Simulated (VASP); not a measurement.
# Gap, carriers and strain in CaS, part 6 of 8

Wanted: where the band edges of CaS lie, how heavy the carriers are and how strain moves the gap. The start is a cell from a database of measured crystal structures.

VASP 6.6.1, plane waves and PAW; the level of theory is named at each step.

So far, least gap on mesh and path (eV): step 3 (bands on a dense mesh, PBE) 2.35; step 5 (bands with spin-orbit coupling, PBE, spin-orbit coupling) 2.31; step 8 (bands on the mesh of the strain series, PBE) 2.35.

The database entry behind the starting cell differs from later determinations by our own check (0.1 to 0.3 % short, probably kX units), so it need not match the best structure at ambient conditions.

## Step 10: Bands of the strained cell, strain hydrostatic -0.5 %

Level of this step: PBE; plane waves and PAW (Ca_sv, S) (VASP).

The gap is read at the strained, relaxed geometry.

The input, INCAR:

```
SYSTEM = CaS
PREC = Accurate
ENCUT = 400
EDIFF = 1E-06
NELM = 100
ISMEAR = 0
SIGMA = 0.02
LREAL = .FALSE.
ALGO = Normal
GGA = PE
NBANDS = 20
LORBIT = 11
LWAVE = .FALSE.
LCHARG = .FALSE.
KPAR = 4
ISIF = 2
```

The input, POSCAR:

```
CaS
1.0
    0.0000000000      2.8287850000      2.8287850000
    2.8287850000      0.0000000000      2.8287850000
    2.8287850000      2.8287850000      0.0000000000
Ca S
1 1
Direct
    0.0000000000      0.0000000000      0.0000000000
    0.5000000000      0.5000000000      0.5000000000
```

The input, KPOINTS:

```
Automatic mesh
0
Gamma
8 8 8
0 0 0
```

The input, KPOINTS_OPT:

```
Line mode
16
Line-mode
Reciprocal
  0.00000000   0.00000000   0.00000000 GAMMA
  0.50000000   0.00000000   0.50000000 X

  0.50000000   0.00000000   0.50000000 X
  0.50000000   0.25000000   0.75000000 W

  0.50000000   0.25000000   0.75000000 W
  0.37500000   0.37500000   0.75000000 K

  0.37500000   0.37500000   0.75000000 K
  0.00000000   0.00000000   0.00000000 GAMMA

  0.00000000   0.00000000   0.00000000 GAMMA
  0.50000000   0.50000000   0.50000000 L

  0.50000000   0.50000000   0.50000000 L
  0.62500000   0.25000000   0.62500000 U

  0.62500000   0.25000000   0.62500000 U
  0.50000000   0.25000000   0.75000000 W

  0.50000000   0.25000000   0.75000000 W
  0.50000000   0.50000000   0.50000000 L

  0.50000000   0.50000000   0.50000000 L
  0.37500000   0.37500000   0.75000000 K

  0.62500000   0.25000000   0.62500000 U
  0.50000000   0.00000000   0.50000000 X
```

PAW data sets: Ca_sv and S (PBE family, release 64).

Command:

```
mpirun -np 4 vasp_std
```

Log:

```text
[... set-up lines as in an earlier step ...]
 entering main loop
       N       E                     dE             d eps       ncg     rms          rms(c)
DAV:   1     0.103713688236E+03    0.10371E+03   -0.63127E+03  1160   0.625E+02
DAV:   2    -0.633155700924E+01   -0.11005E+03   -0.10407E+03  1384   0.192E+02
DAV:   3    -0.104549125381E+02   -0.41234E+01   -0.40806E+01  1424   0.362E+01
DAV:   4    -0.106082132472E+02   -0.15330E+00   -0.15303E+00  1672   0.587E+00
DAV:   5    -0.106088972567E+02   -0.68401E-03   -0.68399E-03  1424   0.441E-01    0.507E+00
DAV:   6    -0.103582696837E+02    0.25063E+00   -0.22207E-01  1396   0.238E+00    0.335E+00
DAV:   7    -0.103496768747E+02    0.85928E-02   -0.85303E-02  1544   0.156E+00    0.184E+00
DAV:   8    -0.103562260690E+02   -0.65492E-02   -0.16029E-02  1348   0.884E-01    0.449E-01
DAV:   9    -0.103556532627E+02    0.57281E-03   -0.67829E-04  1316   0.258E-01    0.681E-02
DAV:  10    -0.103558909203E+02   -0.23766E-03   -0.17225E-04  1444   0.791E-02    0.221E-02
DAV:  11    -0.103559258761E+02   -0.34956E-04   -0.42595E-05  1304   0.379E-02    0.238E-02
DAV:  12    -0.103559263206E+02   -0.44449E-06   -0.27790E-06  1332   0.102E-02
   1 F= -.10355926E+02 E0= -.10355926E+02  d E =-.176002E-51
 Start KPOINTS_OPT (optional k-point list driver)
k-point batch [1-29\160]
       N       E                     dE             ncg
DAV:   1    -0.207596450466E+04   -0.12513E+05     1160
DAV:   2    -0.515904650030E+04   -0.30831E+04     1340
DAV:   3    -0.527144324992E+04   -0.11240E+03     1468
DAV:   4    -0.527494211494E+04   -0.34989E+01     1620
DAV:   5    -0.527496029385E+04   -0.18179E-01     1440
DAV:   6    -0.527496051474E+04   -0.22089E-03     1620
DAV:   7    -0.527496051598E+04   -0.12414E-05     1256
DAV:   8    -0.527496051605E+04   -0.65600E-07      844
[...]
k-point batch [146-160\160]
       N       E                     dE             ncg
DAV:   1     0.583768597361E+04   -0.90815E+04      600
DAV:   2     0.424166445803E+04   -0.15960E+04      716
DAV:   3     0.418426842481E+04   -0.57396E+02      792
DAV:   4     0.418239116217E+04   -0.18773E+01      804
DAV:   5     0.418238559080E+04   -0.55714E-02      784
DAV:   6     0.418238550285E+04   -0.87946E-04      780
DAV:   7     0.418238550209E+04   -0.75929E-06      664
```

Wall time 10 s (4 MPI ranks of AMD EPYC 9R45, shared host); peak memory 0.57 GiB.

From OUTCAR (step 10):

```text
   NELECT =      16.0000    total number of electrons

 E-fermi :   3.0802

 k-point     1 :       0.0000    0.0000    0.0000
  band No.  band energies     occupation
    ...
      4     -17.2411      2.00000
      5      -8.5217      2.00000
      6       2.8709      2.00000
      7       2.8709      2.00000
      8       2.8709      2.00000
      9       7.0310      0.00000
     10       7.0310      0.00000
     11       7.0310      0.00000
     12       7.1418      0.00000
     13       7.6438      0.00000
    ...

  Total        0.5382526      0.5382526      0.5382526      0.0000000      0.0000000      0.0000000
  in kB       19.0487667     19.0487667     19.0487667      0.0000000      0.0000000      0.0000000
  external PRESSURE =      19.0487667 kB  Pullay stress =       0.0000000 kB

 POSITION                                       TOTAL-FORCE (eV/Angst)
 -----------------------------------------------------------------------------------
      0.00000      0.00000      0.00000         0.000000      0.000000      0.000000
      2.82878      2.82878      2.82878        -0.000000     -0.000000     -0.000000
 -----------------------------------------------------------------------------------
    total drift:                                0.000000      0.000000      0.000000

  FREE ENERGIE OF THE ION-ELECTRON SYSTEM (eV)
  ---------------------------------------------------
  free  energy   TOTEN  =       -10.3559263206 eV

  energy  without entropy=      -10.3559263206  energy(sigma->0) =      -10.35592632

[... 8 parts as in an earlier step ...]

[... 9 further parts left out ...]
```

Numbers from this step:

```yaml
bands: 20
fermi_energy: 3.080 eV
pressure: 1.905 GPa
least_gap_on_mesh_and_path: 2.310 eV
least_direct_gap_on_mesh_and_path: 3.13 eV
```

The electronic bands at the labelled points (eV, zero at the valence-band top; v1 is the highest filled band, c1 the lowest empty one):

```csv
point,v3,v2,v1,c1,c2,c3,c4
Γ,0.00,0.00,0.00,4.16,4.16,4.16,4.27
0.47 of the way,-1.90,-0.50,-0.50,3.17,5.13,5.19,5.79
X,-2.32,-0.82,-0.82,2.31,5.64,6.12,6.87
0.47 of the way,-2.21,-1.19,-1.18,3.04,5.87,6.45,6.68
W,-1.82,-1.82,-1.59,4.85,4.85,6.06,6.52
0.47 of the way,-2.00,-1.85,-1.29,4.07,5.68,6.21,6.57
K,-2.08,-1.91,-1.05,3.67,6.37,6.50,6.50
0.53 of the way,-2.02,-0.87,-0.81,4.56,4.88,5.22,5.70
Γ,0.00,0.00,0.00,4.16,4.16,4.16,4.27
0.53 of the way,-2.01,-0.75,-0.75,4.34,5.09,5.09,6.40
L,-3.16,-1.20,-1.20,5.26,6.13,6.26,6.26
0.53 of the way,-2.75,-1.53,-1.15,4.79,5.84,6.26,6.88
U,-2.08,-1.91,-1.05,3.67,6.37,6.50,6.50
0.53 of the way,-2.00,-1.85,-1.29,4.07,5.68,6.21,6.57
W,-1.82,-1.82,-1.59,4.85,4.85,6.06,6.52
0.53 of the way,-2.74,-1.50,-1.20,5.03,5.41,6.48,6.86
L,-3.16,-1.20,-1.20,5.26,6.13,6.26,6.26
0.53 of the way,-2.75,-1.53,-1.15,4.79,5.84,6.26,6.88
K,-2.08,-1.91,-1.05,3.67,6.37,6.50,6.50
jump to U,-2.08,-1.91,-1.05,3.67,6.37,6.50,6.50
0.47 of the way,-2.25,-1.25,-0.90,2.78,5.95,6.52,6.73
X,-2.32,-0.82,-0.82,2.31,5.64,6.12,6.87
```

Of the projections kept (Ca, S), the largest for each band there; the rest of the weight can lie on other orbitals:

| point | v3 | v2 | v1 | c1 | c2 | c3 | c4 |
| --- | --- | --- | --- | --- | --- | --- | --- |
| Γ | S 0.98 | S 0.98 | S 0.98 | Ca 1.00 | Ca 1.00 | Ca 1.00 | S 0.64 |
| X | S 0.87 | S 0.94 | S 0.94 | Ca 1.00 | Ca 1.00 | Ca 0.83 | Ca 1.00 |
| W | S 0.87 | S 0.87 | S 0.85 | Ca 0.84 | Ca 0.84 | Ca 1.00 | Ca 0.94 |
| K | S 0.86 | S 0.86 | S 0.88 | Ca 0.87 | Ca 0.89 | Ca 1.00 | Ca 0.96 |
| Γ | S 0.98 | S 0.98 | S 0.98 | Ca 1.00 | Ca 1.00 | Ca 1.00 | S 0.64 |
| L | S 0.82 | S 0.82 | S 0.82 | Ca 0.50 | Ca 0.87 | Ca 0.98 | Ca 0.98 |

The electronic bands as a text plot (rows in eV, shown from -3.2 to 8.3 only):

```
    8.1 |           +    ++++            +++ ++ +    ++++++ +
    7.6 |   +  +        + ++ +          +   +  +      +   ++ +
    7.1 |       ++ +     +  ++         +     ++      +     ++ +
    6.6 |      ++++++++++     +       +++  +++++++++++++ ++ +++++
    6.2 |  + ++++++ ++++++++++ +        ++++++++++++  +++++++++ +
    5.7 | + + ++++++   +  +++        + +    +   +     +   ++   ++
    5.2 |   +++      ++    ++++++   + +  +++     +  +++++++
    4.7 |+++          +   +  +++++++ + ++   +     +++      +
    4.2 |+           + + +    +++++++++      +   +          +
    3.8 | ++        +   +                     +++            +
    3.3 |   +                                                 +
    2.8 |    ++    +                                           +
    2.3 |      ++++                                             +
    1.9 |
    1.4 |
    0.9 |
    0.4 |
   -0.1 |***                    *****
   -0.5 | * ****              ***   ***
   -1.0 |  *    ****    ******         **********    ************
   -1.5 |   *       ****   ** **     *     ***   ******* ***  *
   -2.0 |    *      *******           *       ******        ***
   -2.4 |     ******      ****         *     *      *       *  **
   -2.9 |                               *****        *******
         Γ       X    W  K        Γ      L     U  W     L   K|U X
```

The path shows an indirect gap of 2.31 eV (valence top at Γ, conduction bottom at X). The least direct gap is 3.13 eV.

## Step 11: Strained cell, atoms relaxed, strain hydrostatic 0.5 %

Changes to INCAR since step 10:

```diff
@@ -10,3 +10,3 @@
 GGA = PE
-NBANDS = 20
+NBANDS = 14
 LORBIT = 11
@@ -15,2 +15,5 @@
 KPAR = 4
+IBRION = 2
+NSW = 30
 ISIF = 2
+EDIFFG = -0.003
```

The input, POSCAR:

```
CaS
1.0
    0.0000000000      2.8572150000      2.8572150000
    2.8572150000      0.0000000000      2.8572150000
    2.8572150000      2.8572150000      0.0000000000
Ca S
1 1
Direct
    0.0000000000      0.0000000000      0.0000000000
    0.5000000000      0.5000000000      0.5000000000
```

KPOINTS is that of step 10.

Command:

```
mpirun -np 4 vasp_std
```

Log:

```text
[... set-up lines as in an earlier step ...]
 entering main loop
       N       E                     dE             d eps       ncg     rms          rms(c)
DAV:   1     0.967459542520E+02    0.96746E+02   -0.66696E+03   812   0.883E+02
DAV:   2    -0.625699969251E+01   -0.10300E+03   -0.97440E+02   998   0.241E+02
DAV:   3    -0.103921235838E+02   -0.41351E+01   -0.41038E+01  1084   0.471E+01
DAV:   4    -0.106217779957E+02   -0.22965E+00   -0.22946E+00  1222   0.959E+00
[...]
DAV:  10    -0.103646697360E+02   -0.26219E-03   -0.35622E-04  1090   0.137E-01    0.272E-02
DAV:  11    -0.103647093645E+02   -0.39628E-04   -0.83337E-05   878   0.799E-02    0.198E-02
DAV:  12    -0.103647087516E+02    0.61289E-06   -0.44669E-06  1090   0.147E-02
   1 F= -.10364709E+02 E0= -.10364709E+02  d E =-.103647E+02
[...]
reached required accuracy - stopping structural energy minimisation
```

Elapsed: 2.4 s, on 4 MPI ranks; peak memory 0.52 GiB.

OUTCAR, selected parts (step 11):

```text
  Total        0.0255595      0.0255595      0.0255595     -0.0000000      0.0000000      0.0000000
  in kB        0.8778190      0.8778190      0.8778190     -0.0000000      0.0000000      0.0000000
  external PRESSURE =       0.8778190 kB  Pullay stress =       0.0000000 kB

 POSITION                                       TOTAL-FORCE (eV/Angst)
 -----------------------------------------------------------------------------------
      0.00000      0.00000      0.00000        -0.000000      0.000000      0.000000
      2.85722      2.85722      2.85722         0.000000      0.000000      0.000000
 -----------------------------------------------------------------------------------
    total drift:                                0.000000      0.000000      0.000000

  FREE ENERGIE OF THE ION-ELECTRON SYSTEM (eV)
  ---------------------------------------------------
  free  energy   TOTEN  =       -10.3647087516 eV

  energy  without entropy=      -10.3647087516  energy(sigma->0) =      -10.36470875

[... 2 parts as in an earlier step ...]

[... 2 further parts left out ...]
[key lines of the parts left out:]
E-fermi :   2.7994
```

The forces vanish from the start, and no atom moves.

## Step 12: Bands of the strained cell, strain hydrostatic 0.5 %

Changes to INCAR since step 11:

```diff
@@ -10,3 +10,3 @@
 GGA = PE
-NBANDS = 14
+NBANDS = 20
 LORBIT = 11
@@ -15,5 +15,2 @@
 KPAR = 4
-IBRION = 2
-NSW = 30
 ISIF = 2
-EDIFFG = -0.003
```

POSCAR is that of step 11.

KPOINTS is that of step 11.

KPOINTS_OPT is that of step 10.

Command:

```
mpirun -np 4 vasp_std
```

Log:

```text
[... set-up lines as in an earlier step ...]
 entering main loop
       N       E                     dE             d eps       ncg     rms          rms(c)
DAV:   1     0.100745968808E+03    0.10075E+03   -0.61926E+03  1160   0.614E+02
DAV:   2    -0.635732325983E+01   -0.10710E+03   -0.10092E+03  1380   0.188E+02
DAV:   3    -0.104736196230E+02   -0.41163E+01   -0.40715E+01  1468   0.357E+01
DAV:   4    -0.106229893068E+02   -0.14937E+00   -0.14921E+00  1624   0.581E+00
[...]
DAV:  10    -0.103646691609E+02   -0.26068E-03   -0.18883E-04  1480   0.817E-02    0.209E-02
DAV:  11    -0.103647083191E+02   -0.39158E-04   -0.48733E-05  1280   0.390E-02    0.228E-02
DAV:  12    -0.103647089207E+02   -0.60162E-06   -0.33205E-06  1328   0.112E-02
   1 F= -.10364709E+02 E0= -.10364709E+02  d E =-.406627E-50
 Start KPOINTS_OPT (optional k-point list driver)
k-point batch [1-29\160]
       N       E                     dE             ncg
DAV:   1    -0.218002202519E+04   -0.12731E+05     1168
DAV:   2    -0.526606814863E+04   -0.30860E+04     1356
DAV:   3    -0.538263107592E+04   -0.11656E+03     1496
DAV:   4    -0.538652590494E+04   -0.38948E+01     1632
DAV:   5    -0.538654790799E+04   -0.22003E-01     1428
DAV:   6    -0.538654820777E+04   -0.29979E-03     1616
DAV:   7    -0.538654820919E+04   -0.14184E-05     1284
DAV:   8    -0.538654820926E+04   -0.66859E-07      848
[...]
k-point batch [146-160\160]
       N       E                     dE             ncg
DAV:   1     0.553460348436E+04   -0.89664E+04      600
DAV:   2     0.395636532223E+04   -0.15782E+04      724
DAV:   3     0.390043890692E+04   -0.55926E+02      776
DAV:   4     0.389867291139E+04   -0.17660E+01      812
DAV:   5     0.389866735760E+04   -0.55538E-02      760
DAV:   6     0.389866726525E+04   -0.92354E-04      820
DAV:   7     0.389866726461E+04   -0.63669E-06      640
```

Elapsed: 8.8 s, on 4 MPI ranks; peak memory 0.57 GiB.

From OUTCAR (step 12):

```text
  Total        0.0223012      0.0223012      0.0223012      0.0000000      0.0000000     -0.0000000
  in kB        0.7659137      0.7659137      0.7659137      0.0000000      0.0000000     -0.0000000
  external PRESSURE =       0.7659137 kB  Pullay stress =       0.0000000 kB

 POSITION                                       TOTAL-FORCE (eV/Angst)
 -----------------------------------------------------------------------------------
      0.00000      0.00000      0.00000         0.000000      0.000000     -0.000000
      2.85722      2.85722      2.85722         0.000000     -0.000000      0.000000
 -----------------------------------------------------------------------------------
    total drift:                                0.000000      0.000000      0.000000

  FREE ENERGIE OF THE ION-ELECTRON SYSTEM (eV)
  ---------------------------------------------------
  free  energy   TOTEN  =       -10.3647089207 eV

  energy  without entropy=      -10.3647089207  energy(sigma->0) =      -10.36470892

[... 2 parts as in an earlier step ...]

[... 1 further part left out ...]
[key lines of the parts left out:]
E-fermi :   2.8631
```

The run ends at a pressure of 0.08 GPa.

## Step 13: Strained cell, atoms relaxed, strain along x -0.5 %

Changes to INCAR since step 12:

```diff
@@ -10,3 +10,3 @@
 GGA = PE
-NBANDS = 20
+NBANDS = 14
 LORBIT = 11
@@ -15,2 +15,5 @@
 KPAR = 4
+IBRION = 2
+NSW = 30
 ISIF = 2
+EDIFFG = -0.003
```

The input, POSCAR:

```
CaS
1.0
    0.0000000000      2.8430000000      2.8430000000
    2.8287850000      0.0000000000      2.8430000000
    2.8287850000      2.8430000000      0.0000000000
Ca S
1 1
Direct
    0.0000000000      0.0000000000      0.0000000000
    0.5000000000      0.5000000000      0.5000000000
```

KPOINTS is that of step 12.

Command:

```
mpirun -np 4 vasp_std
```

Log:

```text
[... set-up lines as in an earlier step ...]
 entering main loop
       N       E                     dE             d eps       ncg     rms          rms(c)
DAV:   1     0.941590226358E+02    0.94159E+02   -0.67274E+03  1652   0.885E+02
DAV:   2    -0.639043104054E+01   -0.10055E+03   -0.96001E+02  2000   0.237E+02
DAV:   3    -0.104155064288E+02   -0.40251E+01   -0.39951E+01  2216   0.464E+01
DAV:   4    -0.106131856987E+02   -0.19768E+00   -0.19756E+00  2414   0.895E+00
[...]
DAV:  10    -0.103602873384E+02   -0.23918E-03   -0.33365E-04  2232   0.134E-01    0.268E-02
DAV:  11    -0.103603274186E+02   -0.40080E-04   -0.81448E-05  1808   0.800E-02    0.200E-02
DAV:  12    -0.103603268091E+02    0.60947E-06   -0.42913E-06  2218   0.143E-02
   1 F= -.10360327E+02 E0= -.10360327E+02  d E =-.103603E+02
[...]
reached required accuracy - stopping structural energy minimisation
```

The job ended after 3.6 s (4 MPI ranks; peak memory 0.55 GiB; 12 s of CPU time).

From OUTCAR (step 13):

```text
  Total        0.4732528      0.3130350      0.3130350      0.0000000      0.0000000     -0.0000000
  in kB       16.5813584     10.9678092     10.9678092      0.0000000      0.0000000     -0.0000000
  external PRESSURE =      12.8389923 kB  Pullay stress =       0.0000000 kB

 POSITION                                       TOTAL-FORCE (eV/Angst)
 -----------------------------------------------------------------------------------
      0.00000      0.00000      0.00000         0.000000      0.000000      0.000000
      2.82878      2.84300      2.84300        -0.000000      0.000000     -0.000000
 -----------------------------------------------------------------------------------
    total drift:                                0.000000      0.000000      0.000000

  FREE ENERGIE OF THE ION-ELECTRON SYSTEM (eV)
  ---------------------------------------------------
  free  energy   TOTEN  =       -10.3603268091 eV

  energy  without entropy=      -10.3603268091  energy(sigma->0) =      -10.36032681

[... 1 part as in an earlier step ...]

[... 3 further parts left out ...]
[key lines of the parts left out:]
E-fermi :   2.9589
```

The run keeps the 16 symmetry operations of its start, so it cannot find a distortion of lower symmetry.

The forces vanish from the start, and no atom moves.

(Continued in part 7 of 8.)

[Lines on the potential files, build, host, timing and source positions are cut from VASP's logs without a mark.]

[Logs are printed without paths, hosts, clocks, repeated set-up lines and the standing remarks that a program may print on its own settings, such as how far it seeks lower states.]

[Hosts, paths, dates, database ids (printed as entryN), source tags and the programs' standing remarks are cut or masked in the printed files.]

[In band tables of VASP the shares of atoms and orbitals are scaled to a sum of 1 inside the atoms' spheres.]
